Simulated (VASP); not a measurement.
AgBr (rock salt): computed properties

Computed with PBE GGA, VASP's PBE PAW potentials (set 64) (plane waves; VASP).

For AgBr, the space group is Fm-3m (225) and the cell comes out as a = 5.8295 Å, b = 5.8295 Å, c = 5.8295 Å, α = 90.00°, β = 90.00°, γ = 90.00°. The volume per atom is 24.76 Å^3/atom. The band gap (over mesh and band path) is 0.68 eV and the smallest direct gap (over mesh and band path) is 2.45 eV. The Hill bulk modulus is 39.6 GPa. The Hill shear modulus comes out as 8.7 GPa and the Poisson's ratio is 0.397. The band-edge character without spin-orbit coupling is indirect, L to Γ and the band gap with spin-orbit coupling comes out as 0.60 eV. The density is 6.30 g/cm³. The mean ε∞ (DFPT) is 5.89. The mean ε∞ (independent particles) comes out as 6.09 and the mean static ε comes out as 16.31. The optical Γ-point spectrum without LO–TO splitting comes out as 70 (×3) cm⁻¹ (the longitudinal mode lies higher once the splitting is included), the C11 is 54.5 GPa and the C12 is 32.2 GPa. The C44 comes out as 7.4 GPa.

```yaml
crystal:
  lattice:
    - [0.00000, 2.91477, 2.91477]
    - [2.91477, 0.00000, 2.91477]
    - [2.91477, 2.91477, 0.00000]
  atoms:
    - { symbol: Ag, position: [0.00000, 0.00000, 0.00000] }
    - { symbol: Br, position: [0.50000, 0.50000, 0.50000] }
```

Measured: ε∞ 4.70 at 300 K (computed value off by +25.4 %), as given by Rakita et al., (2019), arXiv:1907.03971.

The compound is AgBr in the rock salt structure. It was relaxed first. Symmetry was kept, so distortions that lower it aren't found.
